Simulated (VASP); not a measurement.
# CdF2 (Fm-3m) in VASP: further runs

The runs below take CdF2 through single point, relaxation of cell and atoms, with PBE.

All numbers are computed with VASP 6.6.1; they aren't measurements. Logs are shortened: lines on timing, memory, paths and dates and some standing lists are left out, and cuts for length are marked.

## Step 1: The cell of the first run

Symmetry: Fm-3m, No. 225, cubic system. Conventional cell: a = 5.481 Å, b = 5.481 Å, c = 5.481 Å, α = 90.00°, β = 90.00°, γ = 90.00°. Around Cd (site symmetry m-3m) lie 8 F at 2.37 Å. Around F (site symmetry -43m) lie 4 Cd at 2.37 Å.

## Step 2: Single point, PBE (relaxed under DFT PBE, scalar-relativistic, plane waves, PAW)

Contents of INCAR:

```
SYSTEM = CdF2
  PREC = Accurate
  ENCUT = 520
  EDIFF = 1E-7
  ISMEAR = 0
  SIGMA = 0.01
  LREAL = .False.
  LASPH = .True.
  NELM = 60
  ALGO = Normal
  ISIF = 2
  LWAVE = .False.
  LCHARG = .True.
  GGA = PE
  LELF = .True.
  LVHAR = .True.
  NBANDS = 20
```

Contents of KPOINTS:

```
regular mesh
0
Gamma
  8 8 8
  0 0 0
```

Contents of POSCAR:

```
CdF2
1.0
    0.0000000000      2.7407497902      2.7407497902
    2.7407497902      0.0000000000      2.7407497902
    2.7407497902      2.7407497902      0.0000000000
Cd F
1 2
Direct
    0.0000000000      0.0000000000      0.0000000000
    0.2500000000      0.2500000000      0.2500000000
    0.7500000000      0.7500000000      0.7500000000
```

Potentials or basis: VASP PAW PBE potentials, release 64 (Cd, F).

Launch:

```bash
cat potpaw_PBE.64/Cd/POTCAR potpaw_PBE.64/F/POTCAR > POTCAR
mpirun -np 1 vasp_std > vasp.out
```

OUTCAR:

```text
SYSTEM = CdF2
   PREC = Accurate
   ENCUT = 520
   EDIFF = 1E-7
   ISMEAR = 0
   LREAL = .False.
   LASPH = .True.
   NELM = 60
   ISIF = 2
   GGA = PE

 ion  position               nearest neighbor table
   1  0.000  0.000  0.000-   3 2.37   3 2.37   3 2.37   2 2.37   3 2.37   2 2.37   2 2.37   2 2.37

   2  0.250  0.250  0.250-   1 2.37   1 2.37   1 2.37   1 2.37
   3  0.750  0.750  0.750-   1 2.37   1 2.37   1 2.37   1 2.37

  LATTYP: Found a face centered cubic cell.
 ALAT       =     5.4814995804

  Lattice vectors:

 A1 = (   0.0000000000,   2.7407497902,   2.7407497902)
 A2 = (   2.7407497902,   0.0000000000,   2.7407497902)
 A3 = (   2.7407497902,   2.7407497902,   0.0000000000)

Analysis of symmetry for initial positions (statically):
=====================================================================
 Subroutine PRICEL returns:
 Original cell was already a primitive cell.

 Routine SETGRP: Setting up the symmetry group for a
 face centered cubic supercell.

 Subroutine GETGRP returns: Found 48 space group operations
 (whereof 48 operations were pure point group operations)
 out of a pool of 48 trial point group operations.

The static configuration has the point symmetry O_h .

Analysis of symmetry for dynamics (positions and initial velocities):
=====================================================================
 Subroutine PRICEL returns:
 Original cell was already a primitive cell.

 Routine SETGRP: Setting up the symmetry group for a
 face centered cubic supercell.

 Subroutine GETGRP returns: Found 48 space group operations
 (whereof 48 operations were pure point group operations)
 out of a pool of 48 trial point group operations.

The dynamic configuration has the point symmetry O_h .

 Subroutine INISYM returns: Found 48 space group operations
 (whereof 48 operations are pure point group operations),
 and found     1 'primitive' translations

----------------------------------------------------------------------------------------

                                     Primitive cell

  volume of cell :      41.1754

  direct lattice vectors                    reciprocal lattice vectors
     0.000000000  2.740749790  2.740749790    -0.182431830  0.182431830  0.182431830
[... 80 lines left out ...]
   ISTART =      0    job   : 0-new  1-cont  2-samecut
   ICHARG =      2    charge: 1-file 2-atom 10-const
   ISPIN  =      1    spin polarized calculation?
   LNONCOLLINEAR =      F non collinear calculations
   LSORBIT =      F    spin-orbit coupling
   LASPH  =      T    aspherical Exc in radial PAW
   ENCUT  =  520.0 eV  38.22 Ry    6.18 a.u.   7.21  7.21  7.21*2*pi/ulx,y,z
   NELM   =     60;   NELMIN=  2; NELMDL= -5     # of ELM steps
   EDIFF  = 0.1E-06   stopping-criterion for ELM
   LREAL  =      F    real-space projection
   EDIFFG = 0.1E-05   stopping-criterion for IOM
   NSW    =      0    number of steps for IOM
   IBRION =     -1    ionic relax: 0-MD 1-quasi-New 2-CG
   NFREE  =      0    steps in history (QN), initial steepest desc. (CG)
   ISIF   =      2    stress and relaxation
   ISYM   =      2    0-nonsym 1-usesym 2-fastsym
   POTIM  = 0.5000    time-step for ionic-motion
   TEBEG  =    0.0;   TEEND  =   0.0 temperature during run
   PSTRESS=    0.0 pullay stress
   NELECT =      26.0000    total number of electrons
   NUPDOWN=      -1.0000    fix difference up-down
   EMIN   =  10.00;   EMAX   =-10.00  energy-range for DOS
   EFERMI =   0.00;   METHOD = LEGACY
   ISMEAR =     0;   SIGMA  =   0.01  broadening in eV -4-tet -1-fermi 0-gaus
   EFERMI_NEDOS =   21; number of points for ismear=-14 and -15
   IALGO  =     38    algorithm
   IMIX   =      4    mixing-type and parameters
     AMIX     =   0.40;   BMIX     =  1.00
     AMIX_MAG =   1.60;   BMIX_MAG =  1.00
  volume/ion in A,a.u.               =      13.73        92.62
  Fermi-wavevector in a.u.,A,eV,Ry     =   1.404494  2.654109 26.838899  1.972603
  Thomas-Fermi vector in A             =   2.527050
   LORBIT       =      0    0 simple, 1 ext, 2 COOP (PROOUT), +10 PAW based schemes
   GGA     = PE    functional components
   LHFCALC =     F    Hartree Fock is set to
   AEXX    =    0.0000 exact exchange contribution
   IVDW    =     0    specifies the selected vdW correction
   LEPSILON=     F    determine dielectric tensor
   LRPA    =     F    only Hartree local field effects (RPA)
 non-spin polarized calculation
 Gauss-broadening in eV      SIGMA  =   0.01
  energy-cutoff  :      520.00
  volume of cell :       41.18
 maximum number of plane-waves:      1124
 NGX is ok and might be reduce to    30
   NGX = 15   NGY = 15   NGZ = 15

 number of electron      25.9999995 magnetization

 Free energy of the ion-electron system (eV)
  ---------------------------------------------------
  ext. energy  EPLUGINS =         0.00000000
  ---------------------------------------------------
  free energy    TOTEN  =       -10.90527098 eV

  energy without entropy =      -10.90527098  energy(sigma->0) =      -10.90527098

 E-fermi :  -1.6154     XC(G=0): -10.1343

 val. band max:       -1.6847909612   @ k =  -0.2500   0.5000   0.2500
 cond. band min:       1.2011084254   @ k =   0.0000   0.0000   0.0000
 fundamental gap:      2.8858993866
 Fermi energy:        -1.6153637749

 k-point     1 :       0.0000    0.0000    0.0000
  band No.  band energies     occupation
      1     -22.2163      2.00000
      2     -21.2488      2.00000
      3      -7.1650      2.00000
      4      -7.1650      2.00000
      5      -7.1650      2.00000
      6      -6.1704      2.00000
[... 541 lines left out ...]
     19      16.6552      0.00000
     20      20.1507      0.00000

 [... further k-points ...]
[... 5 lines left out ...]
  --------------------------------------------------------------------------------------
  -------------------------------------------------------------------------------------
  Total        0.1334255      0.1334255      0.1334255     -0.0000000      0.0000000     -0.0000000
  in kB        5.1917203      5.1917203      5.1917203     -0.0000000      0.0000000     -0.0000000
  external PRESSURE =       5.1917203 kB  Pullay stress =       0.0000000 kB

 VOLUME and BASIS-vectors are now :
 -----------------------------------------------------------------------------
  energy-cutoff  :      520.00
  volume of cell :       41.18
      direct lattice vectors                 reciprocal lattice vectors
     0.000000000  2.740749790  2.740749790    -0.182431830  0.182431830  0.182431830
     2.740749790  0.000000000  2.740749790     0.182431830 -0.182431830  0.182431830
     2.740749790  2.740749790  0.000000000     0.182431830  0.182431830 -0.182431830

 POSITION                                       TOTAL-FORCE (eV/Angst)
 -----------------------------------------------------------------------------------
      0.00000      0.00000      0.00000         0.000000     -0.000000      0.000000
      1.37037      1.37037      1.37037        -0.000000     -0.000000     -0.000000
      4.11112      4.11112      4.11112         0.000000      0.000000      0.000000
 -----------------------------------------------------------------------------------
    total drift:                                0.000000     -0.000000      0.000000

  FREE ENERGIE OF THE ION-ELECTRON SYSTEM (eV)
  ---------------------------------------------------
  free  energy   TOTEN  =       -10.9052709830 eV

  energy  without entropy=      -10.9052709830  energy(sigma->0) =      -10.90527098
```

OSZICAR:

```text
N       E                     dE             d eps       ncg     rms          rms(c)
DAV:   1     0.196179957404E+03    0.19618E+03   -0.15420E+04  1184   0.130E+03
DAV:   2    -0.391196194302E+01   -0.20009E+03   -0.19097E+03  1276   0.340E+02
DAV:   3    -0.126483148893E+02   -0.87364E+01   -0.87116E+01  1320   0.772E+01
DAV:   4    -0.126880894281E+02   -0.39775E-01   -0.39773E-01  1248   0.530E+00
DAV:   5    -0.126882375268E+02   -0.14810E-03   -0.14810E-03  1304   0.287E-01    0.964E+00
DAV:   6    -0.108783871599E+02    0.18099E+01   -0.41812E+00  1480   0.390E+01    0.689E+00
DAV:   7    -0.109243905858E+02   -0.46003E-01   -0.93713E-01  1192   0.865E+00    0.391E+00
DAV:   8    -0.109144579649E+02    0.99326E-02   -0.15732E-01  1192   0.356E+00    0.748E-01
DAV:   9    -0.109045881584E+02    0.98698E-02   -0.37542E-02  1376   0.221E+00    0.959E-02
DAV:  10    -0.109051395968E+02   -0.55144E-03   -0.30277E-03  1212   0.636E-01    0.128E-01
DAV:  11    -0.109052475766E+02   -0.10798E-03   -0.20817E-04  1244   0.147E-01    0.461E-02
DAV:  12    -0.109052694568E+02   -0.21880E-04   -0.68664E-05  1180   0.693E-02    0.186E-02
DAV:  13    -0.109052713507E+02   -0.18939E-05   -0.96143E-06  1260   0.253E-02    0.489E-03
DAV:  14    -0.109052709479E+02    0.40272E-06   -0.11515E-06  1220   0.131E-02    0.170E-03
DAV:  15    -0.109052709830E+02   -0.35053E-07   -0.10589E-07  1080   0.295E-03
   1 F= -.10905271E+02 E0= -.10905271E+02  d E =-.770423E-25
```

stdout:

```text
POSCAR found type information on POSCAR CdF
 POSCAR found :  2 types and       3 ions
 scaLAPACK will be used
 LDA part: xc-table for (Slater+PW92), standard interpolation
 POSCAR, INCAR and KPOINTS ok, starting setup
 FFT: planning ... GRIDC
 FFT: planning ... GRID_SOFT
 FFT: planning ... GRID
 WAVECAR not read
 entering main loop
```

Run time: 32 s. Hardware: 1 thread of AMD EPYC 7R43 (Zen 3), shared host; peak memory 0.13 GiB.

Results:

```
Free energy            : -10.9053 eV
Pressure               : 0.5 GPa
Band gap on the k mesh : 2.89 eV, indirect (least direct gap 3.44 eV)
```

(Continued in part 2 of 2.)
